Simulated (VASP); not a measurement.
# CsCa2Ta3O10 (P4/mmm) in VASP: electric field gradients with r2SCAN

Aim: the electric field gradients of CsCa2Ta3O10 with r2SCAN.

All numbers are computed with VASP 6.6.1; they aren't measurements. Logs are shortened: lines on timing, memory, paths and dates and some standing lists are left out, and cuts for length are marked.

### Step 1. The cell of the first run

It takes space group P4/mmm (No. 123, tetragonal). The conventional cell has a = 3.866 Å, b = 3.866 Å, c = 15.254 Å, α = 90.00°, β = 90.00°, γ = 90.00°. Cs (site symmetry 4/mmm) has 8 O at 3.14 Å and 4 Cs at 3.87 Å within 4.1 Å. Ca (site symmetry 4mm) has 12 O at 2.49 to 2.98 Å within 3.3 Å. Within 2.6 Å of Ta (site symmetry 4/mmm) lie 6 O at 1.93 to 1.96 Å. Within 2.4 Å of Ta (site symmetry 4mm) lie 6 O at 1.79 to 2.33 Å. O (site symmetry 2mm) has 2 Ta at 1.98 Å and 2 Ca at 2.49 Å within 2.6 Å. Within 2.6 Å of O (site symmetry 4mm) lie 2 Ta at 1.96 to 2.33 Å. Within 2.4 Å of O (site symmetry 4mm) lie 1 Ta at 1.79 Å. O (site symmetry mmm) has 2 Ta at 1.93 Å within 2.6 Å.

### Step 2. Electric field gradients, r2SCAN

File POSCAR:

```
CsCa2Ta3O10
1.0
    3.8659000000      0.0000000000      0.0000000000
    0.0000000000      3.8659000000      0.0000000000
    0.0000000000      0.0000000000     15.2538000000
Cs Ca Ta O
1 2 3 10
Direct
    0.5000000000      0.5000000000      0.5000000000
    0.5000000000      0.5000000000      0.1487706162
    0.5000000000      0.5000000000      0.8512293838
    0.0000000000      0.0000000000      0.0000000000
    0.0000000000      0.0000000000      0.2814486042
    0.0000000000      0.0000000000      0.7185513958
    0.0000000000      0.5000000000      0.2519671211
    0.5000000000      0.0000000000      0.2519671211
    0.0000000000      0.5000000000      0.7480328789
    0.5000000000      0.0000000000      0.7480328789
    0.0000000000      0.0000000000      0.1287923214
    0.0000000000      0.0000000000      0.8712076786
    0.0000000000      0.0000000000      0.3985922617
    0.0000000000      0.0000000000      0.6014077383
    0.0000000000      0.5000000000      0.0000000000
    0.5000000000      0.0000000000      0.0000000000
```

File INCAR.step1:

```
SYSTEM = CsCa2Ta3O10
PREC = Accurate
ENCUT = 520
ISMEAR = -1
SIGMA = 0.02
LREAL = Auto
LASPH = .True.
NELM = 100
NBANDS = 75
GGA = PE
ALGO = Normal
EDIFF = 1E-4
LWAVE = .True.
LCHARG = .False.
```

File INCAR.step2:

```
SYSTEM = CsCa2Ta3O10
PREC = Accurate
ENCUT = 520
EDIFF = 1E-8
ISMEAR = -1
SIGMA = 0.02
LREAL = Auto
LASPH = .True.
NELM = 100
ALGO = Normal
ISIF = 2
LWAVE = .False.
LCHARG = .False.
METAGGA = R2SCAN
LMIXTAU = .True.
LEFG = .True.
NBANDS = 75
ISTART = 1
```

File KPOINTS:

```
regular mesh
0
Gamma
  5 5 2
  0 0 0
```

Potentials or basis: VASP PAW PBE potentials, release 64 (Cs_sv, Ca_sv, Ta_pv, O).

On the command line:

```
cat potpaw_PBE.64/Cs_sv/POTCAR potpaw_PBE.64/Ca_sv/POTCAR potpaw_PBE.64/Ta_pv/POTCAR potpaw_PBE.64/O/POTCAR > POTCAR
cp INCAR.step1 INCAR
mpirun -np 1 vasp_std > vasp.out
cp INCAR.step2 INCAR
mpirun -np 1 vasp_std > vasp.out
```

OUTCAR:

```text
SYSTEM = CsCa2Ta3O10
   PREC = Accurate
   ENCUT = 520
   EDIFF = 1E-8
   ISMEAR = -1
   LREAL = Auto
   LASPH = .True.
   NELM = 100
   ISIF = 2
   METAGGA = R2SCAN
   ISTART = 1

 ion  position               nearest neighbor table
   1  0.500  0.500  0.500-
   2  0.500  0.500  0.149-   7 2.49   8 2.49   8 2.49   7 2.49
   3  0.500  0.500  0.851-   9 2.49  10 2.49  10 2.49   9 2.49
   4  0.000  0.000  0.000-  15 1.93  16 1.93  15 1.93  16 1.93  11 1.96  12 1.96
   5  0.000  0.000  0.281-  13 1.79   8 1.98   7 1.98   7 1.98   8 1.98  11 2.33
   6  0.000  0.000  0.719-  14 1.79  10 1.98   9 1.98   9 1.98  10 1.98  12 2.33
   7  0.000  0.500  0.252-   5 1.98   5 1.98   2 2.49   2 2.49
   8  0.500  0.000  0.252-   5 1.98   5 1.98   2 2.49   2 2.49
   9  0.000  0.500  0.748-   6 1.98   6 1.98   3 2.49   3 2.49
  10  0.500  0.000  0.748-   6 1.98   6 1.98   3 2.49   3 2.49
  11  0.000  0.000  0.129-   4 1.96   5 2.33
  12  0.000  0.000  0.871-   4 1.96   6 2.33
  13  0.000  0.000  0.399-   5 1.79
  14  0.000  0.000  0.601-   6 1.79
  15  0.000  0.500  0.000-   4 1.93   4 1.93
  16  0.500  0.000  0.000-   4 1.93   4 1.93

  LATTYP: Found a simple tetragonal cell.
 ALAT       =     3.8659000000
 C/A-ratio  =     3.9457306190

  Lattice vectors:

 A1 = (   3.8659000000,   0.0000000000,   0.0000000000)
 A2 = (   0.0000000000,   3.8659000000,   0.0000000000)
 A3 = (   0.0000000000,   0.0000000000,  15.2538000000)

Analysis of symmetry for initial positions (statically):
=====================================================================
 Subroutine PRICEL returns:
 Original cell was already a primitive cell.

 Routine SETGRP: Setting up the symmetry group for a
 simple tetragonal supercell.

 Subroutine GETGRP returns: Found 16 space group operations
 (whereof 16 operations were pure point group operations)
 out of a pool of 16 trial point group operations.

The static configuration has the point symmetry D_4h.

Analysis of symmetry for dynamics (positions and initial velocities):
=====================================================================
 Subroutine PRICEL returns:
 Original cell was already a primitive cell.

 Routine SETGRP: Setting up the symmetry group for a
[... 1090 lines left out ...]

  FORCE on cell =-STRESS in cart. coord.  units (eV):
  Direction    XX          YY          ZZ          XY          YZ          ZX
  --------------------------------------------------------------------------------------
  -------------------------------------------------------------------------------------
  Total        7.0154864      7.0154864      1.0889259      0.0000000     -0.0000000      0.0000000
  in kB       49.3047874     49.3047874      7.6529631      0.0000000     -0.0000000      0.0000000
  external PRESSURE =      35.4208459 kB  Pullay stress =       0.0000000 kB

 VOLUME and BASIS-vectors are now :
 -----------------------------------------------------------------------------
  energy-cutoff  :      520.00
  volume of cell :      227.97
      direct lattice vectors                 reciprocal lattice vectors
     3.865900000  0.000000000  0.000000000     0.258671978  0.000000000  0.000000000
     0.000000000  3.865900000  0.000000000     0.000000000  0.258671978  0.000000000
     0.000000000  0.000000000 15.253800000     0.000000000  0.000000000  0.065557435

 POSITION                                       TOTAL-FORCE (eV/Angst)
 -----------------------------------------------------------------------------------
      1.93295      1.93295      7.62690         0.000000      0.000000      0.000000
      1.93295      1.93295      2.26932         0.000000     -0.000000     -0.000343
      1.93295      1.93295     12.98448        -0.000000     -0.000000      0.000343
      0.00000      0.00000      0.00000         0.000000      0.000000      0.000000
      0.00000      0.00000      4.29316        -0.000000      0.000000      0.094091
      0.00000      0.00000     10.96064         0.000000      0.000000     -0.094091
[... 8 lines left out ...]
      0.00000      1.93295      0.00000         0.000000      0.000000      0.000000
      1.93295      0.00000      0.00000         0.000000      0.000000      0.000000
 -----------------------------------------------------------------------------------
    total drift:                                0.000000      0.000000      0.000000

  FREE ENERGIE OF THE ION-ELECTRON SYSTEM (eV)
  ---------------------------------------------------
  free  energy   TOTEN  =      -294.8614551881 eV

  energy  without entropy=     -294.8614551881  energy(sigma->0) =     -294.86145519

 Electric field gradients (V/A^2)
---------------------------------------------------------------------
 ion       V_xx      V_yy      V_zz      V_xy      V_xz      V_yz
---------------------------------------------------------------------
   1     -24.381   -24.381    48.762    -0.000    -0.000    -0.000
   2      -5.848    -5.848    11.696    -0.000     0.000     0.000
   3      -5.848    -5.848    11.696     0.000    -0.000    -0.000
   4     -12.775   -12.775    25.549    -0.000     0.000     0.000
   5     -16.764   -16.764    33.527     0.000     0.000    -0.000
   6     -16.764   -16.764    33.527     0.000    -0.000     0.000
[... 8 lines left out ...]
  15       7.742    -4.239    -3.503    -0.000     0.000    -0.000
  16      -4.239     7.742    -3.503     0.000     0.000     0.000
---------------------------------------------------------------------

 Electric field gradients after diagonalization (V/A^2)
 (convention: |V_zz| > |V_xx| > |V_yy|)
----------------------------------------------------------------------
 ion       V_xx      V_yy      V_zz     asymmetry (V_yy - V_xx)/ V_zz
----------------------------------------------------------------------
   1     -24.381   -24.381    48.762       0.000
   2      -5.848    -5.848    11.696       0.000
   3      -5.848    -5.848    11.696       0.000
   4     -12.775   -12.775    25.549       0.000
   5     -16.764   -16.764    33.527       0.000
   6     -16.764   -16.764    33.527       0.000
[... 8 lines left out ...]
  15      -4.239    -3.503     7.742       0.095
  16      -4.239    -3.503     7.742       0.095
----------------------------------------------------------------------

           NMR quadrupolar parameters

 Cq : quadrupolar parameter    Cq=e*Q*V_zz/h
 eta: asymmetry parameters     (V_yy - V_xx)/ V_zz
 Q  : nuclear electric quadrupole moment in mb (millibarn)
----------------------------------------------------------------------
 ion       Cq(MHz)       eta       Q (mb)
----------------------------------------------------------------------
   1       0.118       0.000       1.000
   2       0.028       0.000       1.000
   3       0.028       0.000       1.000
   4       0.062       0.000       1.000
   5       0.081       0.000       1.000
   6       0.081       0.000       1.000
[... 8 lines left out ...]
  15       0.019       0.095       1.000
  16       0.019       0.095       1.000
----------------------------------------------------------------------
```

OSZICAR.step1:

```text
N       E                     dE             d eps       ncg     rms          rms(c)
DAV:   1     0.124178498111E+04    0.12418E+04   -0.65556E+04  1800   0.162E+03
DAV:   2    -0.532825244156E+02   -0.12951E+04   -0.12620E+04  2212   0.459E+02
DAV:   3    -0.158376510549E+03   -0.10509E+03   -0.10464E+03  2156   0.134E+02
DAV:   4    -0.161752151470E+03   -0.33756E+01   -0.33671E+01  2720   0.221E+01
DAV:   5    -0.161913747622E+03   -0.16160E+00   -0.16154E+00  2880   0.344E+00    0.664E+01
DAV:   6    -0.135910233306E+03    0.26004E+02   -0.14471E+02  2493   0.516E+01    0.255E+01
DAV:   7    -0.135916108643E+03   -0.58753E-02   -0.13226E+01  2152   0.142E+01    0.156E+01
DAV:   8    -0.135725233620E+03    0.19088E+00   -0.14403E+00  2368   0.599E+00    0.157E+00
DAV:   9    -0.135718583602E+03    0.66500E-02   -0.16829E-01  2432   0.176E+00    0.557E-01
DAV:  10    -0.135721649162E+03   -0.30656E-02   -0.34833E-02  2776   0.690E-01    0.343E-01
DAV:  11    -0.135722459229E+03   -0.81007E-03   -0.61816E-03  2408   0.353E-01    0.146E-01
DAV:  12    -0.135722937387E+03   -0.47816E-03   -0.10702E-03  1936   0.140E-01    0.728E-02
DAV:  13    -0.135722990077E+03   -0.52689E-04   -0.19788E-04  1608   0.575E-02
   1 F= -.13572299E+03 E0= -.13572299E+03  d E =-.152149E-10
```

Run time: 27 min. Hardware: 1 thread of Intel Xeon Platinum 8259CL at 2.50GHz (Skylake/Cascade Lake), shared host; peak memory 0.41 GiB.

What came out:

* Free energy: -294.8615 eV
* Pressure: 3.5 GPa
* Largest force: 0.289 eV/Å
* Band gap on the k mesh: 2.77 eV, indirect (least direct gap 3.06 eV)

Forces on the atoms (eV/Å):
```
Cs   0.000  0.000  0.000
Ca   0.000  0.000  0.000
Ca   0.000  0.000  0.000
Ta   0.000  0.000  0.000
Ta   0.000  0.000  0.094
Ta   0.000  0.000 -0.094
O    0.000  0.000  0.024
O    0.000  0.000  0.024
O    0.000  0.000 -0.024
O    0.000  0.000 -0.024
O    0.000  0.000 -0.124
O    0.000  0.000  0.124
O    0.000  0.000 -0.289
O    0.000  0.000  0.289
O    0.000  0.000  0.000
O    0.000  0.000  0.000
```

Levels at points of the mesh, in eV from the valence-band top:
```
           k point  band 57  band 58  band 59  band 60  band 61  band 62  band 63  band 64  band 65  band 66
(0.00, 0.00, 0.00)    -0.79    -0.79    -0.51    -0.51    -0.30     2.77     3.09     3.11     4.45     4.45
(0.00, 0.00, 0.50)    -0.68    -0.68    -0.53    -0.53    -0.47     2.77     3.09     3.11     4.45     4.45
```

Electric field gradients, principal values (V/Å²):
```csv
atom,least,middle,greatest (by size)
1 Cs,-24.381,-24.381,48.762
2 Ca,-5.848,-5.848,11.696
3 Ca,-5.848,-5.848,11.696
4 Ta,-12.775,-12.775,25.549
5 Ta,-16.764,-16.764,33.527
6 Ta,-16.764,-16.764,33.527
7 O,-0.704,-26.983,27.688
8 O,-0.704,-26.983,27.688
9 O,-0.704,-26.983,27.688
10 O,-0.704,-26.983,27.688
11 O,1.566,1.566,-3.131
12 O,1.566,1.566,-3.131
13 O,21.417,21.417,-42.835
14 O,21.417,21.417,-42.835
15 O,-3.503,-4.239,7.742
16 O,-3.503,-4.239,7.742
```

Caveat: without QUAD_EFG the Cq values of the log hold for a quadrupole moment of 1 mb, not for the nuclei; the PAW data sets were made with another functional, which shifts forces and pressure a little; spin-orbit coupling is left out, which moves the levels of the heavy elements. r2SCAN opens gaps a little over a GGA but as a rule still falls short of measured ones.
